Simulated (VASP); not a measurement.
# YbAl2 (Fd-3m) in VASP: single point with PBEsol

Aim: the single point of YbAl2 with PBEsol.

Program: VASP 6.6.1. These are calculated values, not measurements. Logs are shortened: lines on timing, memory, paths and dates and some standing lists are left out, and cuts for length are marked.

## Step 1: The cell of the first run

It takes space group Fd-3m (No. 227, cubic). Conventional cell: a = 7.785 Å, b = 7.785 Å, c = 7.785 Å, α = 90.00°, β = 90.00°, γ = 90.00°. Yb (site symmetry -43m) has 12 Al at 3.23 Å and 4 Yb at 3.37 Å within 4.2 Å. Al (site symmetry -3m) has 6 Al at 2.75 Å and 6 Yb at 3.23 Å within 3.6 Å.

## Step 2: Single point, PBEsol, collinear spin, ferromagnetic start

INCAR

```
PREC     = Accurate       # precision mode
ENCUT    = 600            # plane-wave cutoff, eV
EDIFF    = 1E-6           # SCF threshold, eV
ISMEAR   = -1             # smearing method
SIGMA    = 0.05           # smearing width, eV
LREAL    = F              # projectors in reciprocal space
LASPH    = T              # aspherical terms in the spheres
NELM     = 200            # most SCF steps
ALGO     = Normal         # electronic algorithm
ISIF     = 2              # what is computed and relaxed
LWAVE    = F              # write WAVECAR
LCHARG   = F              # write CHGCAR
ISPIN    = 2              # spin polarisation
MAGMOM   = 1 1 0 0 0 0    # initial moments
LORBIT   = 11             # projections on sites
LMAXMIX  = 6              # l up to which the mixer works
GGA      = PS             # functional
NBANDS   = 43             # bands
GGA_COMPAT= F
```

KPOINTS

```
Automatic mesh
0
Gamma
  6 6 6
```

POSCAR

```
YbAl2
1.0
    0.0000000000      3.8923842591      3.8923842591
    3.8923842591      0.0000000000      3.8923842591
    3.8923842591      3.8923842591      0.0000000000
Yb Al
2 4
Direct
    0.5000000000      0.5000000000      0.5000000000
    0.7500000000      0.7500000000      0.7500000000
    0.1250000000      0.1250000000      0.1250000000
    0.6250000000      0.1250000000      0.1250000000
    0.1250000000      0.1250000000      0.6250000000
    0.1250000000      0.6250000000      0.1250000000
```

Potentials or basis: VASP PAW PBE potentials, release 64 (Yb, Al).

Command:

```
$ cat potpaw_PBE.64/Yb/POTCAR potpaw_PBE.64/Al/POTCAR > POTCAR
$ mpirun -np 1 vasp_std > vasp.out
```

OUTCAR:

```text
PREC = Accurate
   ENCUT = 600
   EDIFF = 1E-6
   ISMEAR = -1
   LREAL = F
   LASPH = T
   NELM = 200
   ISIF = 2
   ISPIN = 2
   LORBIT = 11
   GGA = PS

 ion  position               nearest neighbor table
   1  0.500  0.500  0.500-   3 3.23   5 3.23   6 3.23   3 3.23   4 3.23   5 3.23   3 3.23   4 3.23
                             6 3.23   4 3.23   5 3.23   6 3.23   2 3.37   2 3.37   2 3.37   2 3.37
   2  0.750  0.750  0.750-   4 3.23   5 3.23   6 3.23   3 3.23   4 3.23   6 3.23   3 3.23   4 3.23
                             5 3.23   3 3.23   5 3.23   6 3.23   1 3.37   1 3.37   1 3.37   1 3.37
   3  0.125  0.125  0.125-   4 2.75   5 2.75   6 2.75   5 2.75   6 2.75   4 2.75   1 3.23   2 3.23
                             1 3.23   2 3.23   1 3.23   2 3.23
   4  0.625  0.125  0.125-   3 2.75   5 2.75   6 2.75   3 2.75   5 2.75   6 2.75   2 3.23   1 3.23
                             1 3.23   2 3.23   2 3.23   1 3.23
   5  0.125  0.125  0.625-   3 2.75   3 2.75   4 2.75   6 2.75   6 2.75   4 2.75   1 3.23   2 3.23
                             1 3.23   2 3.23   1 3.23   2 3.23
   6  0.125  0.625  0.125-   3 2.75   5 2.75   3 2.75   4 2.75   5 2.75   4 2.75   2 3.23   1 3.23
                             2 3.23   2 3.23   1 3.23   1 3.23

  LATTYP: Found a face centered cubic cell.
 ALAT       =     7.7847685182

  Lattice vectors:

 A1 = (   0.0000000000,   3.8923842591,   3.8923842591)
 A2 = (   3.8923842591,   0.0000000000,   3.8923842591)
 A3 = (   3.8923842591,   3.8923842591,   0.0000000000)

Analysis of symmetry for initial positions (statically):
=====================================================================
 Subroutine PRICEL returns:
 Original cell was already a primitive cell.

 Routine SETGRP: Setting up the symmetry group for a
 face centered cubic supercell.

 Subroutine GETGRP returns: Found 48 space group operations
 (whereof 24 operations were pure point group operations)
 out of a pool of 48 trial point group operations.

The static configuration has the point symmetry T_d .
 The point group associated with its full space group is O_h .

Analysis of symmetry for dynamics (positions and initial velocities):
=====================================================================
 Subroutine PRICEL returns:
 Original cell was already a primitive cell.

 Routine SETGRP: Setting up the symmetry group for a
 face centered cubic supercell.

 Subroutine GETGRP returns: Found 48 space group operations
 (whereof 24 operations were pure point group operations)
 out of a pool of 48 trial point group operations.

The dynamic configuration has the point symmetry T_d .
 The point group associated with its full space group is O_h .

Analysis of structural, dynamic, and magnetic symmetry:
=====================================================================
 Subroutine PRICEL returns:
 Original cell was already a primitive cell.

 Routine SETGRP: Setting up the symmetry group for a
 face centered cubic supercell.

 Subroutine GETGRP returns: Found 48 space group operations
 (whereof 24 operations were pure point group operations)
 out of a pool of 48 trial point group operations.

The overall configuration has the point symmetry T_d .
 The point group associated with its full space group is O_h .

 Subroutine INISYM returns: Found 48 space group operations
 (whereof 24 operations are pure point group operations),
 and found     1 'primitive' translations

----------------------------------------------------------------------------------------

                                     Primitive cell

  volume of cell :     117.9443

  direct lattice vectors                    reciprocal lattice vectors
     0.000000000  3.892384259  3.892384259    -0.128455971  0.128455971  0.128455971
     3.892384259  0.000000000  3.892384259     0.128455971 -0.128455971  0.128455971
     3.892384259  3.892384259  0.000000000     0.128455971  0.128455971 -0.128455971

  length of vectors
     5.504662609  5.504662609  5.504662609     0.222492269  0.222492269  0.222492269

  position of ions in fractional coordinates (direct lattice)
     0.500000000  0.500000000  0.500000000
[... 60 lines left out ...]
   number of dos      NEDOS =    301   number of ions     NIONS =      6
   total plane-waves  NPLWV = 110592
   dimension x,y,z NGX =    48 NGY =   48 NGZ =   48
   dimension x,y,z NGXF=    96 NGYF=   96 NGZF=   96
   ions per type =               2   4
   NGX,Y,Z   is equivalent  to a cutoff of  14.50, 14.50, 14.50 a.u.
   NGXF,Y,Z  is equivalent  to a cutoff of  28.99, 28.99, 28.99 a.u.
 SYSTEM =  unknown system
   PREC   = accura    normal or accurate (medium, high low for compatibility)
   ISTART =      0    job   : 0-new  1-cont  2-samecut
   ICHARG =      2    charge: 1-file 2-atom 10-const
   ISPIN  =      2    spin polarized calculation?
   LNONCOLLINEAR =      F non collinear calculations
   LSORBIT =      F    spin-orbit coupling
   LASPH  =      T    aspherical Exc in radial PAW
   ENCUT  =  600.0 eV  44.10 Ry    6.64 a.u.  10.99 10.99 10.99*2*pi/ulx,y,z
   NELM   =    200;   NELMIN=  2; NELMDL= -5     # of ELM steps
   EDIFF  = 0.1E-05   stopping-criterion for ELM
   LREAL  =      F    real-space projection
   EDIFFG = 0.1E-04   stopping-criterion for IOM
   NSW    =      0    number of steps for IOM
   IBRION =     -1    ionic relax: 0-MD 1-quasi-New 2-CG
   NFREE  =      0    steps in history (QN), initial steepest desc. (CG)
   ISIF   =      2    stress and relaxation
   ISYM   =      2    0-nonsym 1-usesym 2-fastsym
   POTIM  = 0.5000    time-step for ionic-motion
   TEBEG  =    0.0;   TEEND  =   0.0 temperature during run
   PSTRESS=    0.0 pullay stress
   NELECT =      60.0000    total number of electrons
   NUPDOWN=      -1.0000    fix difference up-down
   EMIN   =  10.00;   EMAX   =-10.00  energy-range for DOS
   EFERMI =   0.00;   METHOD = LEGACY
   ISMEAR =    -1;   SIGMA  =   0.05  broadening in eV -4-tet -1-fermi 0-gaus
   EFERMI_NEDOS =   21; number of points for ismear=-14 and -15
   IALGO  =     38    algorithm
   IMIX   =      4    mixing-type and parameters
     AMIX     =   0.40;   BMIX     =  1.00
     AMIX_MAG =   1.60;   BMIX_MAG =  1.00
  volume/ion in A,a.u.               =      19.66       132.65
  Fermi-wavevector in a.u.,A,eV,Ry     =   1.306871  2.469629 23.237567  1.707913
  Thomas-Fermi vector in A             =   2.437644
   LORBIT       =     11    0 simple, 1 ext, 2 COOP (PROOUT), +10 PAW based schemes
   GGA     = PS    functional components
   LHFCALC =     F    Hartree Fock is set to
   AEXX    =    0.0000 exact exchange contribution
   IVDW    =     0    specifies the selected vdW correction
   LEPSILON=     F    determine dielectric tensor
   LRPA    =     F    only Hartree local field effects (RPA)
 spin polarized calculation
  energy-cutoff  :      600.00
  volume of cell :      117.94
 maximum number of plane-waves:      3954
 NGX is ok and might be reduce to    48
   NGX = 21   NGY = 21   NGZ = 21

 number of electron      60.0000008 magnetization       0.0879840

 number of electron      60.0000008 magnetization      -0.0006669

 Free energy of the ion-electron system (eV)
  ---------------------------------------------------
  ext. energy  EPLUGINS =         0.00000000
  ---------------------------------------------------
  free energy    TOTEN  =       -26.85264921 eV

  energy without entropy =      -26.79265993  energy(sigma->0) =      -26.82265457

 E-fermi :   5.2769     XC(G=0): -10.6470

 val. band max:        5.2659337566   @ k =   0.3333   0.0000   0.0000
 cond. band min:       5.3094548407   @ k =   0.3333   0.1667   0.0000
 fundamental gap:      0.0435210842
 Fermi energy:         5.2769291188

 spin component 1

 k-point     1 :       0.0000    0.0000    0.0000
  band No.  band energies     occupation
      1     -46.1078      1.00000
      2     -46.0678      1.00000
      3     -18.5159      1.00000
      4     -18.5159      1.00000
      5     -18.5159      1.00000
      6     -18.2909      1.00000
[... 709 lines left out ...]
     41      11.4875      0.00000
     42      11.4875      0.00000
 Fermi energy:         5.2769291188

 spin component 2

 k-point     1 :       0.0000    0.0000    0.0000
  band No.  band energies     occupation
      1     -46.1077      1.00000
      2     -46.0678      1.00000
      3     -18.5158      1.00000
      4     -18.5158      1.00000
      5     -18.5158      1.00000
      6     -18.2908      1.00000
[... 709 lines left out ...]
     41      11.4874      0.00000
     42      11.4875      0.00000
 [bands above 42 left out]

------------------------ aborting loop because EDIFF is reached ----------------------------------------

  FORCE on cell =-STRESS in cart. coord.  units (eV):
  Direction    XX          YY          ZZ          XY          YZ          ZX
  --------------------------------------------------------------------------------------
  -------------------------------------------------------------------------------------
  Total        0.1463915      0.1463915      0.1463915     -0.0000000      0.0000000      0.0000000
  in kB        1.9886081      1.9886081      1.9886081     -0.0000000      0.0000000      0.0000000
  external PRESSURE =       1.9886081 kB  Pullay stress =       0.0000000 kB

 VOLUME and BASIS-vectors are now :
 -----------------------------------------------------------------------------
  energy-cutoff  :      600.00
  volume of cell :      117.94
      direct lattice vectors                 reciprocal lattice vectors
     0.000000000  3.892384259  3.892384259    -0.128455971  0.128455971  0.128455971
     3.892384259  0.000000000  3.892384259     0.128455971 -0.128455971  0.128455971
     3.892384259  3.892384259  0.000000000     0.128455971  0.128455971 -0.128455971

 POSITION                                       TOTAL-FORCE (eV/Angst)
 -----------------------------------------------------------------------------------
      3.89238      3.89238      3.89238        -0.000000     -0.000000     -0.000000
      5.83858      5.83858      5.83858         0.000000      0.000000      0.000000
      0.97310      0.97310      0.97310         0.000000      0.000000     -0.000000
      0.97310      2.91929      2.91929         0.000000      0.000000     -0.000000
      2.91929      2.91929      0.97310         0.000000      0.000000     -0.000000
      2.91929      0.97310      2.91929         0.000000      0.000000     -0.000000
 -----------------------------------------------------------------------------------
    total drift:                               -0.000000     -0.000000      0.000000

  FREE ENERGIE OF THE ION-ELECTRON SYSTEM (eV)
  ---------------------------------------------------
  free  energy   TOTEN  =       -26.8526492074 eV

  energy  without entropy=      -26.7926599275  energy(sigma->0) =      -26.82265457

 total charge

# of ion       s       p       d       f       tot
--------------------------------------------------
    1        2.164   6.034   0.479  13.513  22.190
    2        2.164   6.034   0.479  13.513  22.190
    3        0.421   0.385   0.000   0.000   0.805
    4        0.421   0.385   0.000   0.000   0.805
    5        0.421   0.385   0.000   0.000   0.805
    6        0.421   0.385   0.000   0.000   0.805
--------------------------------------------------
tot          6.011  13.606   0.958  27.026  47.602

 magnetization (x)

# of ion       s       p       d       f       tot
--------------------------------------------------
    1        0.000   0.000   0.000  -0.000   0.000
    2        0.000   0.000   0.000  -0.000   0.000
    3       -0.000  -0.000   0.000   0.000  -0.000
    4       -0.000  -0.000   0.000   0.000  -0.000
    5       -0.000  -0.000   0.000   0.000  -0.000
    6       -0.000  -0.000   0.000   0.000  -0.000
--------------------------------------------------
tot         -0.000  -0.000   0.000  -0.000  -0.000
```

Run time: 11 min. Hardware: 1 thread of Intel Xeon Platinum 8488C (Sapphire Rapids), shared host; peak memory 0.48 GiB.

What came out:

| Item | Value |
| --- | --- |
| Free energy | -26.8526 eV |
| Pressure | 0.2 GPa |
| Band gap on the k mesh | zero (filled and empty bands overlap) |
| Net moment | 0.00 μB per cell |
| Valence electrons inside the program's atomic spheres | Yb 22.19; Al 0.81 |

Caveat: the PAW data sets were made with another functional, which shifts forces and pressure a little; spin-orbit coupling is left out, which moves the levels of the heavy elements. The state reached can hang on the start; a lower one may exist.

The gap in the log of VASP goes by the Fermi energy; the results here count the filled bands.